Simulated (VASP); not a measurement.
A run of VASP 6.6.1 is set up as follows.

INCAR

```
SYSTEM = HfPt
PREC = Accurate
ENCUT = 520
EDIFF = 1E-7
ISMEAR = -1
SIGMA = 0.05
LREAL = .FALSE.
LASPH = .TRUE.
NELM = 100
ALGO = Normal
ISIF = 2
LWAVE = .FALSE.
LCHARG = .TRUE.
LDIPOL = .TRUE.
IDIPOL = 3
DIPOL = 0.5 0.5 0.500
GGA = PE
LELF = .TRUE.
LVHAR = .TRUE.
LVACPOTAV = .TRUE.
NBANDS = 72
```

File KPOINTS:

```
Automatic mesh
0
G
  8 8 1
  0 0 0
```

File POSCAR:

```
HfPt
1.0
    3.3697090200      0.0000000000      0.0000000000
   -1.6848545100      5.1601461600      0.0000000000
    0.0000000000      0.0000000000     25.6578430000
Hf Pt
6 6
Direct
    0.8576937700      0.7153875400      0.2923082817
    0.1423062300      0.2846124600      0.3753849690
    0.8576937700      0.7153875400      0.4584616563
    0.1423062300      0.2846124600      0.5415383437
    0.8576937700      0.7153875400      0.6246150310
    0.1423062300      0.2846124600      0.7076917183
    0.5931165800      0.1862331600      0.2923082817
    0.4068834200      0.8137668400      0.3753849690
    0.5931165800      0.1862331600      0.4584616563
    0.4068834200      0.8137668400      0.5415383437
    0.5931165800      0.1862331600      0.6246150310
    0.4068834200      0.8137668400      0.7076917183
```

Potentials or basis: VASP PAW PBE potentials, release 64 (Hf_pv, Pt).

Launch:

```bash
$ cat potpaw_PBE.64/Hf_pv/POTCAR potpaw_PBE.64/Pt/POTCAR > POTCAR
$ mpirun -np 1 vasp_std > vasp.out
```

(1) Predict the band gap on the k mesh.

(2) Estimate the work function of the upper face.

## Answers

(1) none (metal or under the smearing width).

(2) 4.18 eV.

Time and hardware: the PBE single point behind this (12 atoms in its input) took 55 min on one MPI rank of Intel Xeon Platinum 8375C (Ice Lake). The host was shared with other jobs, which can slow a run.
